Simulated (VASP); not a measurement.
# Si (I4_1/amd) in VASP: notebook

Runs on Si. Level: PBE. Tasks: single point.

All numbers are computed with VASP 6.6.1; they aren't measurements. Logs are shortened: lines on timing, memory, paths and dates and some standing lists are left out, and cuts for length are marked.

## 1. The cell of the first run

The structure is tetragonal, space group I4_1/amd (No. 141). The conventional cell has a = 4.743 Å, b = 4.743 Å, c = 2.659 Å, α = 90.00°, β = 90.00°, γ = 90.00°. Within 3.3 Å of Si (site symmetry -4m2) lie 10 Si at 2.46 to 3.10 Å.

## 2. Single point, PBE

INCAR

```
SYSTEM = Si
PREC = Accurate ; ENCUT = 520
EDIFF = 1E-6 ; ISMEAR = 1
SIGMA = 0.25 ; LREAL = .FALSE.
LASPH = .TRUE. ; NELM = 60
ALGO = Normal ; ISIF = 2
LWAVE = .FALSE. ; LCHARG = .FALSE.
GGA = PE ; NBANDS = 11
```

KPOINTS

```
regular mesh
0
G
  13 13 13
  0 0 0
```

POSCAR

```
Si
1.0
   -2.3713700000      2.3713700000      1.3292700000
    2.3713700000     -2.3713700000      1.3292700000
    2.3713700000      2.3713700000     -1.3292700000
Si
2
Direct
    0.2500000000      0.7500000000      0.5000000000
    0.5000000000      0.5000000000      0.0000000000
```

Potentials or basis: VASP PAW PBE potentials, release 64 (Si).

Run with:

```
$ cat potpaw_PBE.64/Si/POTCAR > POTCAR
$ mpirun -np 1 vasp_std > vasp.out
```

OUTCAR:

```text
SYSTEM = Si
   PREC = Accurate
   ENCUT = 520
   EDIFF = 1E-6
   ISMEAR = 1
   LREAL = .FALSE.
   LASPH = .TRUE.
   NELM = 60
   ISIF = 2
   GGA = PE

 ion  position               nearest neighbor table
   1  0.250  0.750  0.500-   2 2.46   2 2.46   2 2.46   2 2.46   2 3.10   2 3.10   2 3.10   2 3.10

   2  0.500  0.500  0.000-   1 2.46   1 2.46   1 2.46   1 2.46   1 3.10   1 3.10   1 3.10   1 3.10

  LATTYP: Found a body centered tetragonal cell.
 ALAT       =     4.7427400000
 C/A-ratio  =     0.5605493871

  Lattice vectors:

 A1 = (  -2.3713700000,   2.3713700000,   1.3292700000)
 A2 = (   2.3713700000,  -2.3713700000,   1.3292700000)
 A3 = (   2.3713700000,   2.3713700000,  -1.3292700000)

Analysis of symmetry for initial positions (statically):
=====================================================================
 Subroutine PRICEL returns:
 Original cell was already a primitive cell.

 Routine SETGRP: Setting up the symmetry group for a
 body centered tetragonal supercell.

 Subroutine GETGRP returns: Found 16 space group operations
 (whereof  8 operations were pure point group operations)
 out of a pool of 16 trial point group operations.

The static configuration has the point symmetry D_2d.
 The point group associated with its full space group is D_4h.

Analysis of symmetry for dynamics (positions and initial velocities):
=====================================================================
 Subroutine PRICEL returns:
 Original cell was already a primitive cell.

 Routine SETGRP: Setting up the symmetry group for a
 body centered tetragonal supercell.

 Subroutine GETGRP returns: Found 16 space group operations
 (whereof  8 operations were pure point group operations)
 out of a pool of 16 trial point group operations.

The dynamic configuration has the point symmetry D_2d.
 The point group associated with its full space group is D_4h.

 Subroutine INISYM returns: Found 16 space group operations
 (whereof  8 operations are pure point group operations),
 and found     1 'primitive' translations

----------------------------------------------------------------------------------------

                                     Primitive cell

  volume of cell :      29.9000

  direct lattice vectors                    reciprocal lattice vectors
    -2.371370000  2.371370000  1.329270000     0.000000000  0.210848581  0.376146306
     2.371370000 -2.371370000  1.329270000     0.210848581  0.000000000  0.376146306
     2.371370000  2.371370000 -1.329270000     0.210848581  0.210848581  0.000000000

  length of vectors
     3.607457565  3.607457565  3.607457565     0.431211280  0.431211280  0.298184923

  position of ions in fractional coordinates (direct lattice)
     0.250000000  0.750000000  0.500000000
     0.500000000  0.500000000  0.000000000

  ion indices of the primitive-cell ions
   primitive index   ion index
                 1           1
                 2           2

----------------------------------------------------------------------------------------

 KPOINTS: regular mesh

Automatic generation of k-mesh.
 Grid dimensions read from file:
 generate k-points for:   13   13   13

 Generating k-lattice:

  Cartesian coordinates                     Fractional coordinates (reciprocal lattice)
     0.000000000  0.016219122  0.028934331     0.076923077  0.000000000  0.000000000
     0.016219122  0.000000000  0.028934331     0.000000000  0.076923077  0.000000000
     0.016219122  0.016219122  0.000000000     0.000000000  0.000000000  0.076923077

  Length of vectors
     0.033170098  0.033170098  0.022937302

  Shift w.r.t. Gamma in fractional coordinates (k-lattice)
     0.000000000  0.000000000  0.000000000

 Subroutine IBZKPT returns following result:
 ===========================================

 Found    196 irreducible k-points:

 Following reciprocal coordinates:
            Coordinates               Weight
  0.000000  0.000000  0.000000      1.000000
  0.076923  0.000000 -0.000000      8.000000
  0.153846  0.000000 -0.000000      8.000000
  0.230769  0.000000 -0.000000      8.000000
  0.307692  0.000000 -0.000000      8.000000
  0.384615  0.000000  0.000000      8.000000
[... 16 lines left out ...]
  0.384615  0.153846  0.000000     16.000000
  0.461538  0.153846 -0.000000     16.000000
 [... further k-points ...]
   k-points           NKPTS =    196   k-points in BZ     NKDIM =    196   number of bands    NBANDS=     11
   number of dos      NEDOS =    301   number of ions     NIONS =      2
   total plane-waves  NPLWV =  21952
   dimension x,y,z NGX =    28 NGY =   28 NGZ =   28
   dimension x,y,z NGXF=    56 NGYF=   56 NGZF=   56
   ions per type =               2
   NGX,Y,Z   is equivalent  to a cutoff of  12.90, 12.90, 12.90 a.u.
   NGXF,Y,Z  is equivalent  to a cutoff of  25.81, 25.81, 25.81 a.u.
 SYSTEM =  Si
   PREC   = accura    normal or accurate (medium, high low for compatibility)
   ISTART =      0    job   : 0-new  1-cont  2-samecut
   ICHARG =      2    charge: 1-file 2-atom 10-const
   ISPIN  =      1    spin polarized calculation?
   LNONCOLLINEAR =      F non collinear calculations
   LSORBIT =      F    spin-orbit coupling
   LASPH  =      T    aspherical Exc in radial PAW
   ENCUT  =  520.0 eV  38.22 Ry    6.18 a.u.   6.71  6.71  6.71*2*pi/ulx,y,z
   NELM   =     60;   NELMIN=  2; NELMDL= -5     # of ELM steps
   EDIFF  = 0.1E-05   stopping-criterion for ELM
   LREAL  =      F    real-space projection
   EDIFFG = 0.1E-04   stopping-criterion for IOM
   NSW    =      0    number of steps for IOM
   IBRION =     -1    ionic relax: 0-MD 1-quasi-New 2-CG
   NFREE  =      0    steps in history (QN), initial steepest desc. (CG)
   ISIF   =      2    stress and relaxation
   ISYM   =      2    0-nonsym 1-usesym 2-fastsym
   POTIM  = 0.5000    time-step for ionic-motion
   TEBEG  =    0.0;   TEEND  =   0.0 temperature during run
   PSTRESS=    0.0 pullay stress
   NELECT =       8.0000    total number of electrons
   NUPDOWN=      -1.0000    fix difference up-down
   EMIN   =  10.00;   EMAX   =-10.00  energy-range for DOS
   EFERMI =   0.00;   METHOD = LEGACY
   ISMEAR =     1;   SIGMA  =   0.25  broadening in eV -4-tet -1-fermi 0-gaus
   EFERMI_NEDOS =   21; number of points for ismear=-14 and -15
   IALGO  =     38    algorithm
   IMIX   =      4    mixing-type and parameters
     AMIX     =   0.40;   BMIX     =  1.00
     AMIX_MAG =   1.60;   BMIX_MAG =  1.00
  volume/ion in A,a.u.               =      14.95       100.89
  Fermi-wavevector in a.u.,A,eV,Ry     =   1.054907  1.993485 15.140958  1.112829
  Thomas-Fermi vector in A             =   2.190085
   LORBIT       =      0    0 simple, 1 ext, 2 COOP (PROOUT), +10 PAW based schemes
   GGA     = PE    functional components
   LHFCALC =     F    Hartree Fock is set to
   AEXX    =    0.0000 exact exchange contribution
   IVDW    =     0    specifies the selected vdW correction
   LEPSILON=     F    determine dielectric tensor
   LRPA    =     F    only Hartree local field effects (RPA)
 non-spin polarized calculation
 Methfessel and Paxton  Order N= 1 SIGMA  =   0.25
  energy-cutoff  :      520.00
  volume of cell :       29.90
 maximum number of plane-waves:       816
   NGX = 13   NGY = 13   NGZ = 13

 number of electron       8.0000000 magnetization

 Free energy of the ion-electron system (eV)
  ---------------------------------------------------
  ext. energy  EPLUGINS =         0.00000000
  ---------------------------------------------------
  free energy    TOTEN  =       -10.26108049 eV

  energy without entropy =      -10.26083732  energy(sigma->0) =      -10.26099943

 E-fermi :   9.3883     XC(G=0): -10.9835

 val. band max:        9.3872808217   @ k =   0.3077   0.0769   0.0769
 cond. band min:       9.3885431155   @ k =  -0.0769   0.3077   0.0769
 fundamental gap:      0.0012622938
 Fermi energy:         9.3883141087

 k-point     1 :       0.0000    0.0000    0.0000
  band No.  band energies     occupation
      1      -4.5096      2.00000
      2       6.9503      2.00000
      3       6.9503      2.00000
      4       7.6573      2.00000
      5      10.9502     -0.00000
      6      16.9162      0.00000
      7      18.5332      0.00000
      8      18.5433      0.00000
      9      18.5433      0.00000
     10      19.6561      0.00000
     11      20.1260      0.00000

 k-point     2 :       0.0769    0.0000   -0.0000
  band No.  band energies     occupation
      1      -4.3512      2.00000
      2       6.4591      2.00000
      3       6.8710      2.00000
      4       8.4156      2.00000
      5      11.3175     -0.00000
      6      15.9622      0.00000
      7      16.7041      0.00000
      8      18.1329      0.00000
      9      18.2065      0.00000
     10      19.3800      0.00000
     11      21.0534      0.00000

 k-point     3 :       0.1538    0.0000   -0.0000
  band No.  band energies     occupation
      1      -3.8768      2.00000
      2       5.9961      2.00000
      3       6.7391      2.00000
      4       9.6231     -0.03521
      5      12.2887     -0.00000
      6      13.8340     -0.00000
      7      14.4888      0.00000
      8      16.8499      0.00000
      9      16.8937      0.00000
     10      18.2201      0.00000
     11      20.6391      0.00000

 k-point     4 :       0.2308    0.0000   -0.0000
  band No.  band energies     occupation
      1      -3.0897      2.00000
      2       5.7963      2.00000
      3       6.7105      2.00000
      4      10.1285     -0.00023
      5      12.0657     -0.00000
      6      12.6763     -0.00000
      7      13.4305     -0.00000
      8      15.3151      0.00000
      9      15.7706      0.00000
     10      17.1494      0.00000
     11      21.0186      0.00000
[... 239 lines left out ...]
 k-point    22 :       0.3077    0.1538   -0.0000
  band No.  band energies     occupation
      1       0.4787      2.00000
      2       4.3938      2.00000
      3       6.1114      2.00000
      4       6.9733      2.00000
      5       9.6372     -0.04933
      6      11.5542     -0.00000
      7      12.5364     -0.00000
      8      15.0390      0.00000
      9      17.3431      0.00000
     10      19.3254      0.00000
     11      21.5309      0.00000

 k-point    23 :       0.3846    0.1538    0.0000
  band No.  band energies     occupation
      1       1.8841      2.00000
      2       2.7300      2.00000
      3       5.0830      2.00000
      4       7.5096      2.00000
      5       9.1654      2.01980
      6      11.6225     -0.00000
      7      12.7610     -0.00000
      8      16.6786      0.00000
      9      17.8600      0.00000
     10      20.7279      0.00000
     11      21.6294      0.00000

 k-point    24 :       0.4615    0.1538   -0.0000
  band No.  band energies     occupation
      1       0.4118      2.00000
      2       3.8943      2.00000
      3       4.8377      2.00000
      4       7.6642      2.00000
      5       9.3497      1.25816
      6      11.9836     -0.00000
      7      13.5454     -0.00000
      8      16.5490      0.00000
      9      18.3181      0.00000
     10      20.5498      0.00000
     11      21.6894      0.00000

 [... further k-points ...]
[... 5 lines left out ...]
  --------------------------------------------------------------------------------------
  -------------------------------------------------------------------------------------
  Total        0.8209191      0.8209191      0.1816498      0.0000000      0.0000000      0.0000000
  in kB       43.9884973     43.9884973      9.7336026      0.0000000      0.0000000      0.0000000
  external PRESSURE =      32.5701991 kB  Pullay stress =       0.0000000 kB

 VOLUME and BASIS-vectors are now :
 -----------------------------------------------------------------------------
  energy-cutoff  :      520.00
  volume of cell :       29.90
      direct lattice vectors                 reciprocal lattice vectors
    -2.371370000  2.371370000  1.329270000     0.000000000  0.210848581  0.376146306
     2.371370000 -2.371370000  1.329270000     0.210848581  0.000000000  0.376146306
     2.371370000  2.371370000 -1.329270000     0.210848581  0.210848581  0.000000000

 POSITION                                       TOTAL-FORCE (eV/Angst)
 -----------------------------------------------------------------------------------
      2.37137      0.00000      0.66463        -0.000000      0.000000     -0.000000
      0.00000      0.00000      1.32927         0.000000     -0.000000      0.000000
 -----------------------------------------------------------------------------------
    total drift:                                0.000000      0.000000      0.000000

  FREE ENERGIE OF THE ION-ELECTRON SYSTEM (eV)
  ---------------------------------------------------
  free  energy   TOTEN  =       -10.2610804929 eV

  energy  without entropy=      -10.2608373184  energy(sigma->0) =      -10.26099943
```

Wall time 23 s (1 thread of AMD EPYC 9R45 (Zen 5), shared host); peak memory 0.15 GiB.

What came out:

```
Free energy            : -10.2611 eV
Pressure               : 3.3 GPa
Band gap on the k mesh : zero (band 4 reaches 11.49 eV, above the bottom of band 5 at 5.29 eV)
```

Stress tensor (GPa, compression positive):
```
4.40 0.00 0.00
0.00 4.40 0.00
0.00 0.00 0.97
```

Levels at points of the mesh, in eV from the Fermi level:
```tsv
k point	band 2	band 3	band 4	band 5	band 6	band 7
(0.00, 0.00, 0.00)	-2.44	-2.44	-1.73	1.56	7.53	9.14
```

## 3. Single point, PBE

INCAR

```
PREC = Accurate
ENCUT = 520
EDIFF = 1E-7
ISMEAR = 1
SIGMA = 0.15
LREAL = F
LASPH = T
NELM = 100
ALGO = Normal
ISIF = 2
LWAVE = F
LCHARG = F
GGA = PE
NBANDS = 11
```

KPOINTS

```
regular mesh
0
Gamma
  13 13 13
```

POSCAR is that of step 2.

Potentials or basis: VASP PAW PBE potentials, release 64 (Si).

Run with:

```
$ cat potpaw_PBE.64/Si/POTCAR > POTCAR
$ mpirun -np 1 vasp_std > vasp.out
```

OUTCAR:

```text
PREC = Accurate
   ENCUT = 520
   EDIFF = 1E-7
   ISMEAR = 1
   LREAL = F
   LASPH = T
   NELM = 100
   ISIF = 2
   GGA = PE

 ion  position               nearest neighbor table
   1  0.250  0.750  0.500-   2 2.46   2 2.46   2 2.46   2 2.46   2 3.10   2 3.10   2 3.10   2 3.10

   2  0.500  0.500  0.000-   1 2.46   1 2.46   1 2.46   1 2.46   1 3.10   1 3.10   1 3.10   1 3.10

  LATTYP: Found a body centered tetragonal cell.
 ALAT       =     4.7427400000
 C/A-ratio  =     0.5605493871

  Lattice vectors:

 A1 = (  -2.3713700000,   2.3713700000,   1.3292700000)
 A2 = (   2.3713700000,  -2.3713700000,   1.3292700000)
 A3 = (   2.3713700000,   2.3713700000,  -1.3292700000)

Analysis of symmetry for initial positions (statically):
=====================================================================
 Subroutine PRICEL returns:
 Original cell was already a primitive cell.

 Routine SETGRP: Setting up the symmetry group for a
 body centered tetragonal supercell.

 Subroutine GETGRP returns: Found 16 space group operations
 (whereof  8 operations were pure point group operations)
 out of a pool of 16 trial point group operations.

The static configuration has the point symmetry D_2d.
 The point group associated with its full space group is D_4h.

Analysis of symmetry for dynamics (positions and initial velocities):
=====================================================================
 Subroutine PRICEL returns:
 Original cell was already a primitive cell.

 Routine SETGRP: Setting up the symmetry group for a
 body centered tetragonal supercell.

 Subroutine GETGRP returns: Found 16 space group operations
 (whereof  8 operations were pure point group operations)
 out of a pool of 16 trial point group operations.

The dynamic configuration has the point symmetry D_2d.
 The point group associated with its full space group is D_4h.

 Subroutine INISYM returns: Found 16 space group operations
 (whereof  8 operations are pure point group operations),
[... 116 lines left out ...]
     AMIX_MAG =   1.60;   BMIX_MAG =  1.00
  volume/ion in A,a.u.               =      14.95       100.89
  Fermi-wavevector in a.u.,A,eV,Ry     =   1.054907  1.993485 15.140958  1.112829
  Thomas-Fermi vector in A             =   2.190085
   LORBIT       =      0    0 simple, 1 ext, 2 COOP (PROOUT), +10 PAW based schemes
   GGA     = PE    functional components
   LHFCALC =     F    Hartree Fock is set to
   AEXX    =    0.0000 exact exchange contribution
   IVDW    =     0    specifies the selected vdW correction
   LEPSILON=     F    determine dielectric tensor
   LRPA    =     F    only Hartree local field effects (RPA)
 non-spin polarized calculation
 Methfessel and Paxton  Order N= 1 SIGMA  =   0.15
  energy-cutoff  :      520.00
  volume of cell :       29.90
 maximum number of plane-waves:       816
   NGX = 13   NGY = 13   NGZ = 13

 number of electron       8.0000000 magnetization

 Free energy of the ion-electron system (eV)
  ---------------------------------------------------
  ext. energy  EPLUGINS =         0.00000000
  ---------------------------------------------------
  free energy    TOTEN  =       -10.26101078 eV

  energy without entropy =      -10.26094325  energy(sigma->0) =      -10.26098827

 E-fermi :   9.3871     XC(G=0): -10.9835

 val. band max:        9.3865427158   @ k =  -0.4615   0.4615   0.0000
 cond. band min:       9.3872884719   @ k =   0.3077   0.0769   0.0769
 fundamental gap:      0.0007457561
 Fermi energy:         9.3870605405

 k-point     1 :       0.0000    0.0000    0.0000
  band No.  band energies     occupation
      1      -4.5096      2.00000
      2       6.9503      2.00000
      3       6.9503      2.00000
      4       7.6574      2.00000
      5      10.9501     -0.00000
      6      16.9162      0.00000
      7      18.5333      0.00000
      8      18.5432      0.00000
      9      18.5432      0.00000
     10      19.6562      0.00000
     11      20.1260      0.00000
[... 309 lines left out ...]
 k-point    24 :       0.4615    0.1538   -0.0000
  band No.  band energies     occupation
      1       0.4118      2.00000
      2       3.8943      2.00000
      3       4.8377      2.00000
      4       7.6642      2.00000
      5       9.3497      1.40744
      6      11.9836     -0.00000
      7      13.5454      0.00000
      8      16.5489      0.00000
      9      18.3181      0.00000
     10      20.5498      0.00000
     11      21.6893      0.00000

 [... further k-points ...]
[... 5 lines left out ...]
  --------------------------------------------------------------------------------------
  -------------------------------------------------------------------------------------
  Total        0.8428480      0.8428480      0.1548323      0.0000000      0.0000000      0.0000000
  in kB       45.1635451     45.1635451      8.2966009      0.0000000      0.0000000      0.0000000
  external PRESSURE =      32.8745637 kB  Pullay stress =       0.0000000 kB

 VOLUME and BASIS-vectors are now :
 -----------------------------------------------------------------------------
  energy-cutoff  :      520.00
  volume of cell :       29.90
      direct lattice vectors                 reciprocal lattice vectors
    -2.371370000  2.371370000  1.329270000     0.000000000  0.210848581  0.376146306
     2.371370000 -2.371370000  1.329270000     0.210848581  0.000000000  0.376146306
     2.371370000  2.371370000 -1.329270000     0.210848581  0.210848581  0.000000000

 POSITION                                       TOTAL-FORCE (eV/Angst)
 -----------------------------------------------------------------------------------
      2.37137      0.00000      0.66463         0.000000     -0.000000      0.000000
      0.00000      0.00000      1.32927        -0.000000      0.000000     -0.000000
 -----------------------------------------------------------------------------------
    total drift:                                0.000000      0.000000      0.000000

  FREE ENERGIE OF THE ION-ELECTRON SYSTEM (eV)
  ---------------------------------------------------
  free  energy   TOTEN  =       -10.2610107804 eV

  energy  without entropy=      -10.2609432535  energy(sigma->0) =      -10.26098827
```

Run time: 24 s. Hardware: 1 thread of AMD EPYC 9R45 (Zen 5), shared host; peak memory 0.15 GiB.

What came out:

```yaml
Free_energy: -10.2610 eV
Pressure: 3.3 GPa
Band_gap_on_the_k_mesh: zero (band 4 reaches 11.49 eV, above the bottom of band 5 at 5.29 eV)
```

Levels at points of the mesh, in eV from the Fermi level:
```tsv
k point	band 1	band 2	band 3	band 4	band 5	band 6	band 7	band 8	band 9
(0.00, 0.00, 0.00)	-13.90	-2.44	-2.44	-1.73	1.56	7.53	9.15	9.16	9.16
```

[end of part 1 of 2]
